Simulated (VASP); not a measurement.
RbCaH3:

```
CELL_PARAMETERS angstrom
4.54700 0.00000 0.00000
0.00000 4.54700 0.00000
0.00000 0.00000 4.54700
ATOMIC_POSITIONS crystal
Rb 0.00000 0.00000 0.00000
Ca 0.50000 0.50000 0.50000
H 0.50000 0.50000 0.00000
H 0.50000 0.00000 0.50000
H 0.00000 0.50000 0.50000
```

| Item | Value |
| --- | --- |
| Program | VASP 6.6.1 |
| Task | single point |
| Functional | PBE |
| Potentials or basis | VASP PAW PBE potentials, release 64 (Rb_sv, Ca_sv, H) |
| Cutoff | 520 eV |
| k mesh | 6 × 6 × 6 |
| Occupations | fermi-dirac, width 0.05 eV |
| Spin | no spin polarisation |

On this cell: pressure -0.1 GPa; largest force zero by symmetry; band gap on the k mesh 3.28 eV, direct.

The same run follows on a disturbed copy (atoms moved at random, drawn with an rms of 0.05 Å):

```xyz
5
Lattice="4.5470 0.0000 0.0000 0.0000 4.5470 0.0000 0.0000 0.0000 4.5470" Properties=species:S:1:pos:R:3 pbc="T T T"
Rb    0.0664   -0.0224    0.0163
Ca    2.2420    2.3081    2.2808
H     2.2453    2.2783   -0.0097
H     2.2729    0.0114    2.2319
H     0.0224    2.2791    2.3207
```

Question: What does the disturbed cell give?

Answer: 

Forces in eV/Å, atoms in the order of the input:
```
Rb  -0.090  0.057 -0.013
Ca   0.280 -0.155 -0.051
H    0.006  0.018  0.069
H   -0.009  0.062  0.022
H   -0.186  0.018 -0.027
```

A k mesh can miss the band edges.

Time and hardware: of two timed runs behind this (PBE single point; inputs of 5 atoms), the shorter took 49 s of wall time and the longer 3.5 min, on one MPI rank of AMD EPYC 7R43 (Zen 3). Launch command: `mpirun -np 1 vasp_std > vasp.out`. The hosts were shared with other jobs.
